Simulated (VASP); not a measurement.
# HfS3: what moves the LDA gap besides the functional

Aim: test what besides the functional moves the gap of HfS3. The starting structure is a computed structure from the Materials Project. The atoms were first relaxed with LDA in that cell, in a run that isn't shown, and the relaxed structure is the one below.

Main program and level: VASP 6.6.1; Kohn-Sham DFT with plane waves and PAW; LDA.

## 1. The structure

Symmetry: P2_1/m, No. 11, monoclinic system. Conventional cell: a = 5.134 Å, b = 3.599 Å, c = 9.169 Å, α = 90.00°, β = 97.56°, γ = 90.00°. Nearest to Hf lie 8 S at 2.56 to 2.71 Å. Nearest to S lie 1 S at 2.07 Å and 2 Hf at 2.57 Å. S has 4 Hf at 2.56 to 2.71 Å nearest. Nearest to S lie 1 S at 2.07 Å and 2 Hf at 2.57 Å. Farther neighbours and most contacts between anions are not listed.

Coordinates:

```cif
data_structure
_symmetry_space_group_name_H-M 'P 1'
_symmetry_Int_Tables_number 1
_cell_length_a 5.1340
_cell_length_b 3.5989
_cell_length_c 9.1691
_cell_angle_alpha 90.000
_cell_angle_beta 97.557
_cell_angle_gamma 90.000
_cell_volume 167.94
loop_
_atom_site_label
_atom_site_type_symbol
_atom_site_fract_x
_atom_site_fract_y
_atom_site_fract_z
_atom_site_occupancy
Hf1 Hf 0.71503 0.25000 0.35220 1
Hf2 Hf 0.28497 0.75000 0.64780 1
S3 S 0.47419 0.75000 0.18473 1
S4 S 0.52581 0.25000 0.81527 1
S5 S 0.76246 0.75000 0.55319 1
S6 S 0.23754 0.25000 0.44681 1
S7 S 0.12152 0.25000 0.81418 1
S8 S 0.87848 0.75000 0.18582 1
```

## 2. Reference bands

Input file INCAR:

```
SYSTEM = HfS3
PREC = Accurate
ENCUT = 350
EDIFF = 1E-06
NELM = 100
ISMEAR = 0
SIGMA = 0.03
LREAL = .FALSE.
ALGO = Normal
GGA = CA
NBANDS = 48
LASPH = .TRUE.
LORBIT = 11
LWAVE = .FALSE.
LCHARG = .FALSE.
KPAR = 8
```

Input file POSCAR:

```
HfS3
1.0
    5.1340115123      0.0000000000      0.0000000000
    0.0000000000      3.5988844500      0.0000000000
   -1.2058819440      0.0000000000      9.0894540011
Hf S
2 6
Direct
    0.7150253671      0.2500000000      0.3522013354
    0.2849746329      0.7500000000      0.6477986646
    0.4741911717      0.7500000000      0.1847290075
    0.5258088283      0.2500000000      0.8152709925
    0.7624604612      0.7500000000      0.5531895672
    0.2375395388      0.2500000000      0.4468104328
    0.1215191393      0.2500000000      0.8141795028
    0.8784808607      0.7500000000      0.1858204972
```

Input file KPOINTS:

```
Automatic mesh
0
Gamma
4 6 4
0 0 0
```

Input file KPOINTS_OPT:

```
Line mode
8
Line-mode
Reciprocal
  0.00000000   0.00000000   0.00000000 GAMMA
  0.00000000   0.00000000   0.50000000 Y

  0.00000000   0.00000000   0.50000000 Y
 -0.47133282   0.00000000   0.61070714 H

 -0.47133282   0.00000000   0.61070714 H
 -0.50000000   0.00000000   0.50000000 C

 -0.50000000   0.00000000   0.50000000 C
 -0.50000000   0.50000000   0.50000000 E

 -0.50000000   0.50000000   0.50000000 E
 -0.52866718   0.50000000   0.38929286 M1

 -0.52866718   0.50000000   0.38929286 M1
 -0.50000000   0.50000000   0.00000000 A

 -0.50000000   0.50000000   0.00000000 A
 -0.50000000   0.00000000   0.00000000 X

 -0.50000000   0.00000000   0.00000000 X
 -0.52866718   0.00000000   0.38929286 H1

 -0.47133282   0.50000000   0.61070714 M
  0.00000000   0.50000000   0.50000000 D

  0.00000000   0.50000000   0.50000000 D
  0.00000000   0.50000000   0.00000000 Z

  0.00000000   0.00000000   0.50000000 Y
  0.00000000   0.50000000   0.50000000 D
```

PAW data sets: Hf_pv and S (LDA family, release 64).

Command:

```
$ mpirun -np 8 vasp_std
```

What it wrote:

```text
[banner, memory and clock lines left out]
running    8 mpi-ranks, on    1 nodes
 distrk:  each k-point on    1 cores,    8 groups
 distr:  one band on    1 cores,    1 groups

 POSCAR found type information on POSCAR HfS
 POSCAR found :  2 types and       8 ions
|                                                                             |
|           W    W    AA    RRRRR   N    N  II  N    N   GGGG   !!!           |
|           W    W   A  A   R    R  NN   N  II  NN   N  G    G  !!!           |
|           W    W  A    A  R    R  N N  N  II  N N  N  G       !!!           |
|           W WW W  AAAAAA  RRRRR   N  N N  II  N  N N  G  GGG   !            |
|           WW  WW  A    A  R   R   N   NN  II  N   NN  G    G                |
|           W    W  A    A  R    R  N    N  II  N    N   GGGG   !!!           |
|                                                                             |
|     For optimal performance we recommend to set                             |
|       NCORE = 2 up to number-of-cores-per-socket                            |
|     NCORE specifies how many cores store one orbital (NPAR=cpu/NCORE).      |
|     This setting can greatly improve the performance of VASP for DFT.       |
|     The default, NCORE=1 might be grossly inefficient on modern             |
|     multi-core architectures or massively parallel machines. Do your        |
|     Unfortunately you need to use the default for GW and RPA                |
|     calculations (for HF NCORE is supported but not extensively tested      |
|     yet).                                                                   |
|                                                                             |

 LDA part: xc-table for (Slater(with rela. corr.)+CA(PZ))
 , standard interpolation
 POSCAR, INCAR and KPOINTS ok, starting setup
 FFT: planning ... GRIDC
 FFT: planning ... GRID_SOFT
 FFT: planning ... GRID
 WAVECAR not read
 entering main loop
       N       E                     dE             d eps       ncg     rms          rms(c)
DAV:   1     0.227047182510E+03    0.22705E+03   -0.21211E+04  4016   0.773E+02
DAV:   2    -0.455360306732E+02   -0.27258E+03   -0.25926E+03  4848   0.210E+02
DAV:   3    -0.623852974382E+02   -0.16849E+02   -0.16683E+02  4888   0.468E+01
DAV:   4    -0.626736930248E+02   -0.28840E+00   -0.28809E+00  4896   0.720E+00
DAV:   5    -0.626799882853E+02   -0.62953E-02   -0.62948E-02  4944   0.101E+00    0.703E+01
DAV:   6    -0.599039343577E+02    0.27761E+01   -0.39688E+00  4392   0.748E+00    0.480E+01
DAV:   7    -0.597445693577E+02    0.15937E+00   -0.20936E+00  4840   0.602E+00    0.448E+00
DAV:   8    -0.596419158090E+02    0.10265E+00   -0.54230E-01  4400   0.297E+00    0.278E+00
DAV:   9    -0.596393176378E+02    0.25982E-02   -0.65203E-02  4816   0.856E-01    0.873E-01
DAV:  10    -0.596387581732E+02    0.55946E-03   -0.65626E-03  4616   0.306E-01    0.760E-01
DAV:  11    -0.596385326671E+02    0.22551E-03   -0.10814E-03  4816   0.127E-01    0.821E-02
DAV:  12    -0.596385171424E+02    0.15525E-04   -0.15071E-04  4480   0.490E-02    0.687E-02
DAV:  13    -0.596385179502E+02   -0.80783E-06   -0.14239E-05  4880   0.126E-02    0.417E-02
DAV:  14    -0.596385189505E+02   -0.10003E-05   -0.39977E-06  4816   0.987E-03    0.501E-02
DAV:  15    -0.596385176607E+02    0.12898E-05   -0.25727E-06  3896   0.631E-03    0.820E-03
DAV:  16    -0.596385176585E+02    0.22101E-08   -0.50278E-07  2744   0.265E-03
   1 F= -.59638518E+02 E0= -.59638518E+02  d E =-.229178E-14
 Start KPOINTS_OPT (optional k-point list driver)
k-point batch [1-40\88]
       N       E                     dE             ncg
DAV:   1    -0.408088956473E+04   -0.37251E+05     4080
DAV:   2    -0.147673978871E+05   -0.10687E+05     4840
DAV:   3    -0.154324370572E+05   -0.66504E+03     4816
DAV:   4    -0.154444932237E+05   -0.12056E+02     4800
DAV:   5    -0.154447859820E+05   -0.29276E+00     4936
DAV:   6    -0.154447955194E+05   -0.95375E-02     4888
DAV:   7    -0.154447958883E+05   -0.36887E-03     5016
DAV:   8    -0.154447959045E+05   -0.16144E-04     4552
DAV:   9    -0.154447959052E+05   -0.71576E-06     3160
[...]
k-point batch [81-88\88]
       N       E                     dE             ncg
DAV:   1     0.383119065056E+05   -0.72549E+04      816
DAV:   2     0.361893263251E+05   -0.21226E+04      960
DAV:   3     0.360593546901E+05   -0.12997E+03      960
DAV:   4     0.360570267285E+05   -0.23280E+01     1000
DAV:   5     0.360569789014E+05   -0.47827E-01      992
DAV:   6     0.360569773626E+05   -0.15388E-02     1008
DAV:   7     0.360569773011E+05   -0.61476E-04      984
DAV:   8     0.360569772983E+05   -0.27872E-05      968
DAV:   9     0.360569772982E+05   -0.11706E-06      648
```

Run time: 42 s. Hardware: 8 MPI ranks of Intel Xeon Platinum 8559C (Emerald Rapids), shared host; peak memory 2.9 GiB; 5.4 min of CPU time.

The logs omit lines about the potential files and the build; timing stands in the text.

OUTCAR, selected parts (step 2):

```text
ion  position               nearest neighbor table
   1  0.715  0.250  0.352-   5 2.56   5 2.56   8 2.57   8 2.57   3 2.57   3 2.57   6 2.71   6 2.71

  LATTYP: Found a simple monoclinic cell.
 ALAT       =     5.1340115123
 B/A-ratio  =     0.7009887768
 C/A-ratio  =     1.7859516263
 COS(beta)  =    -0.1315159004

 Subroutine GETGRP returns: Found  4 space group operations
 (whereof  2 operations were pure point group operations)

The static configuration has the point symmetry S_2 .
 The point group associated with its full space group is C_2h.

 Found     40 irreducible k-points:

   k-points           NKPTS =     40   k-points in BZ     NKDIM =     40   number of bands    NBANDS=     48

   dimension x,y,z NGX =    32 NGY =   24 NGZ =   56
   dimension x,y,z NGXF=    64 NGYF=   48 NGZF=  112

   ENCUT  =  350.0 eV  25.72 Ry    5.07 a.u.   7.83  5.49 13.99*2*pi/ulx,y,z

   NELECT =      56.0000    total number of electrons

 k-points in reciprocal lattice and weights: Automatic mesh
   0.00000000  0.00000000  0.00000000       0.010
   0.25000000  0.00000000  0.00000000       0.021
   0.50000000  0.00000000  0.00000000       0.010
   0.00000000  0.16666667  0.00000000       0.021
   0.25000000  0.16666667  0.00000000       0.042
   0.50000000  0.16666667  0.00000000       0.021
   0.00000000  0.33333333  0.00000000       0.021
   0.25000000  0.33333333  0.00000000       0.042
   0.50000000  0.33333333  0.00000000       0.021
[...]
0.25000000  0.50000000  0.50000000       0.021
   0.50000000  0.50000000  0.50000000       0.010

 average (electrostatic) potential at core
       1 -38.5634       2 -38.5634       3 -88.0779       4 -88.0779       5 -87.2206
       6 -87.2206       7 -88.0703       8 -88.0703

 E-fermi :   3.8701

 k-point     1 :       0.0000    0.0000    0.0000
  band No.  band energies     occupation
    ...
     24       3.1682      2.00000
     25       3.2845      2.00000
     26       3.3180      2.00000
     27       3.5639      2.00000
     28       3.7199      2.00000
     29       4.7968      0.00000
     30       5.4682      0.00000
     31       7.3796      0.00000
     32       7.5312      0.00000
     33       7.6473      0.00000
    ...

 k-point     2 :       0.2500    0.0000    0.0000
  band No.  band energies     occupation
    ...
     24       2.5784      2.00000
     25       3.3315      2.00000
     26       3.3570      2.00000
     27       3.5281      2.00000
     28       3.6914      2.00000
     29       5.0571      0.00000
     30       5.5033      0.00000
     31       6.3982      0.00000
     32       6.7846      0.00000
     33       7.0098      0.00000
    ...

 k-point     3 :       0.5000    0.0000    0.0000
  band No.  band energies     occupation
    ...
     24       1.9685      2.00000
     25       3.1138      2.00000
     26       3.4669      2.00000
     27       3.4857      2.00000
     28       3.5107      2.00000
     29       5.1368      0.00000
     30       5.2964      0.00000
     31       5.4748      0.00000
     32       5.5344      0.00000
     33       6.7147      0.00000
    ...

  Total       -4.0349641     -3.7993846     -1.5554665      0.0000000      0.0000000     -0.0171791
  in kB      -38.4935286    -36.2461020    -14.8391393      0.0000000      0.0000000     -0.1638882
  external PRESSURE =     -29.8595900 kB  Pullay stress =       0.0000000 kB

  energy-cutoff  :      350.00
  volume of cell :      167.94
      direct lattice vectors                 reciprocal lattice vectors
     5.134011512  0.000000000  0.000000000     0.194779462  0.000000000  0.025841050
     0.000000000  3.598884450  0.000000000     0.000000000  0.277863881  0.000000000
    -1.205881944  0.000000000  9.089454001     0.000000000  0.000000000  0.110017609

 POSITION                                       TOTAL-FORCE (eV/Angst)
 -----------------------------------------------------------------------------------
      3.24624      0.89972      3.20132         0.002300      0.000000      0.001853
      0.68189      2.69916      5.88814        -0.002300      0.000000     -0.001853
      2.21174      2.69916      1.67909        -0.002285      0.000000     -0.007921
      1.71639      0.89972      7.41037         0.002285     -0.000000      0.007921
      3.24740      2.69916      5.02819         0.001286      0.000000      0.001249
      0.68073      0.89972      4.06126        -0.001286      0.000000     -0.001249
     -0.35792      0.89972      7.40045        -0.009849      0.000000     -0.004737
      4.28605      2.69916      1.68901         0.009849      0.000000      0.004737
 -----------------------------------------------------------------------------------
    total drift:                               -0.000000      0.000000      0.000000

  FREE ENERGIE OF THE ION-ELECTRON SYSTEM (eV)
  ---------------------------------------------------
  free  energy   TOTEN  =       -59.6385176585 eV

  energy  without entropy=      -59.6385176585  energy(sigma->0) =      -59.63851766

 total charge
# of ion       s       p       d       tot
------------------------------------------
    1        0.288   6.480   1.595   8.363
    2        0.288   6.480   1.595   8.363
    3        1.365   2.318   0.000   3.683
    4        1.365   2.318   0.000   3.683
    5        1.322   2.440   0.000   3.763
    6        1.322   2.440   0.000   3.763
    7        1.365   2.319   0.000   3.684
    8        1.365   2.319   0.000   3.684
--------------------------------------------------
tot          8.680  27.114   3.190  38.985

[... 3 further parts left out ...]
```

Spin-orbit coupling is off here; with elements this heavy it can split and shift levels by tenths of an eV. At this level the cell is under a tension of 3.0 GPa, so at these settings it is away from equilibrium.

The reference gap is 0.978 eV.

## 3. Bands with cell and atoms relaxed by LDA

Against step 2 the input has another starting structure. The cell comes from a relaxation at this level, not shown (153.45 Å³).

INCAR is that of step 2.

Input file POSCAR:

```
HfS3
1.0
    4.9862292363      0.0000000000      0.0133522659
    0.0000000000      3.5362404646      0.0000000000
   -1.1481073944      0.0000000000      8.6996231476
Hf S
2 6
Direct
    0.7147373123      0.2500000000      0.3433461977
    0.2852626877      0.7500000000      0.6566538023
    0.4651742069      0.7500000000      0.1692645028
    0.5348257931      0.2500000000      0.8307354972
    0.7626575247      0.7500000000      0.5553032560
    0.2373424753      0.2500000000      0.4446967440
    0.1193464261      0.2500000000      0.8333462964
    0.8806535739      0.7500000000      0.1666537036
```

KPOINTS is that of step 2.

Input file KPOINTS_OPT:

```
Line mode
8
Line-mode
Reciprocal
  0.00000000   0.00000000   0.00000000 GAMMA
  0.00000000   0.00000000   0.50000000 Y

  0.00000000   0.00000000   0.50000000 Y
 -0.47132571   0.00000000   0.60632256 H

 -0.47132571   0.00000000   0.60632256 H
 -0.50000000   0.00000000   0.50000000 C

 -0.50000000   0.00000000   0.50000000 C
 -0.50000000   0.50000000   0.50000000 E

 -0.50000000   0.50000000   0.50000000 E
 -0.52867429   0.50000000   0.39367744 M1

 -0.52867429   0.50000000   0.39367744 M1
 -0.50000000   0.50000000   0.00000000 A

 -0.50000000   0.50000000   0.00000000 A
 -0.50000000   0.00000000   0.00000000 X

 -0.50000000   0.00000000   0.00000000 X
 -0.52867429   0.00000000   0.39367744 H1

 -0.47132571   0.50000000   0.60632256 M
  0.00000000   0.50000000   0.50000000 D

  0.00000000   0.50000000   0.50000000 D
  0.00000000   0.50000000   0.00000000 Z

  0.00000000   0.00000000   0.50000000 Y
  0.00000000   0.50000000   0.50000000 D
```

Command:

```
$ mpirun -np 8 vasp_std
```

What it wrote:

```text
[banner, memory and clock lines left out]
running    8 mpi-ranks, on    1 nodes
[...]
[... a notice as in an earlier step ...]

 LDA part: xc-table for (Slater(with rela. corr.)+CA(PZ))
 , standard interpolation
 POSCAR, INCAR and KPOINTS ok, starting setup
[...]
entering main loop
       N       E                     dE             d eps       ncg     rms          rms(c)
DAV:   1     0.223480324850E+03    0.22348E+03   -0.21248E+04  3960   0.780E+02
DAV:   2    -0.467555316794E+02   -0.27024E+03   -0.25669E+03  4808   0.213E+02
DAV:   3    -0.623825534553E+02   -0.15627E+02   -0.15478E+02  4904   0.457E+01
DAV:   4    -0.626244103665E+02   -0.24186E+00   -0.24161E+00  4872   0.673E+00
[...]
DAV:  12    -0.597744115709E+02    0.11113E-04   -0.15390E-04  4560   0.489E-02    0.698E-02
DAV:  13    -0.597744114240E+02    0.14691E-06   -0.13703E-05  4784   0.125E-02    0.483E-02
DAV:  14    -0.597744121547E+02   -0.73074E-06   -0.43395E-06  4440   0.892E-03
   1 F= -.59774412E+02 E0= -.59774412E+02  d E =-.125499E-25
 Start KPOINTS_OPT (optional k-point list driver)
k-point batch [1-40\88]
       N       E                     dE             ncg
DAV:   1    -0.219098025097E+04   -0.36922E+05     4000
DAV:   2    -0.128149404697E+05   -0.10624E+05     4728
DAV:   3    -0.134583330510E+05   -0.64339E+03     4792
DAV:   4    -0.134691465094E+05   -0.10813E+02     4768
DAV:   5    -0.134693835276E+05   -0.23702E+00     4952
DAV:   6    -0.134693903251E+05   -0.67975E-02     4872
DAV:   7    -0.134693905679E+05   -0.24276E-03     4984
DAV:   8    -0.134693905780E+05   -0.10108E-04     4216
DAV:   9    -0.134693905786E+05   -0.60600E-06     3144
[...]
k-point batch [81-88\88]
       N       E                     dE             ncg
DAV:   1     0.399324538340E+05   -0.68682E+04      808
DAV:   2     0.378133116466E+05   -0.21191E+04      984
DAV:   3     0.376885073847E+05   -0.12480E+03      976
DAV:   4     0.376865366046E+05   -0.19708E+01      984
DAV:   5     0.376864970507E+05   -0.39554E-01      992
DAV:   6     0.376864959461E+05   -0.11047E-02      984
DAV:   7     0.376864959052E+05   -0.40870E-04     1008
DAV:   8     0.376864959037E+05   -0.15245E-05      856
DAV:   9     0.376864959036E+05   -0.95562E-07      672
```

It took 37 s on 8 MPI ranks; peak memory 2.6 GiB; 4.8 min of CPU time.

Parts of OUTCAR (step 3):

```text
  Total        0.0055003     -0.0185346     -0.0144002      0.0000000      0.0000000     -0.0006085
  in kB        0.0574286     -0.1935196     -0.1503530      0.0000000      0.0000000     -0.0063536
  external PRESSURE =      -0.0954813 kB  Pullay stress =       0.0000000 kB

 POSITION                                       TOTAL-FORCE (eV/Angst)
 -----------------------------------------------------------------------------------
      3.16965      0.88406      2.99653        -0.000213      0.000000     -0.002949
      0.66848      2.65218      5.71645         0.000213      0.000000      0.002949
      2.12513      2.65218      1.47875        -0.001902      0.000000     -0.003753
      1.71299      0.88406      7.23423         0.001902     -0.000000      0.003753
      3.16524      2.65218      4.84111         0.000177      0.000000     -0.003217
      0.67288      0.88406      3.87186        -0.000177      0.000000      0.003217
     -0.36168      0.88406      7.25139        -0.007402     -0.000000      0.000584
      4.19980      2.65218      1.46158         0.007402      0.000000     -0.000584
 -----------------------------------------------------------------------------------
    total drift:                                0.000000     -0.000000      0.000000

  FREE ENERGIE OF THE ION-ELECTRON SYSTEM (eV)
  ---------------------------------------------------
  free  energy   TOTEN  =       -59.7744121547 eV

  energy  without entropy=      -59.7744121547  energy(sigma->0) =      -59.77441215

[... 1 part as in an earlier step ...]

[... 2 further parts left out ...]
[key lines of the parts left out:]
E-fermi :   4.9568
```

With cell and atoms relaxed by LDA the gap is 0.803 eV, -0.175 eV from the reference.

(Part 1 of 2 ends here.)

[Lines on the potential files, build, host, timing and source positions are cut from VASP's logs without a mark.]

[Logs are printed without paths, hosts, clocks, repeated set-up lines and the standing remarks that a program may print on its own settings, such as how far it seeks lower states.]

[Hosts, paths, dates, database ids (printed as entryN), source tags and the programs' standing remarks are cut or masked in the printed files.]
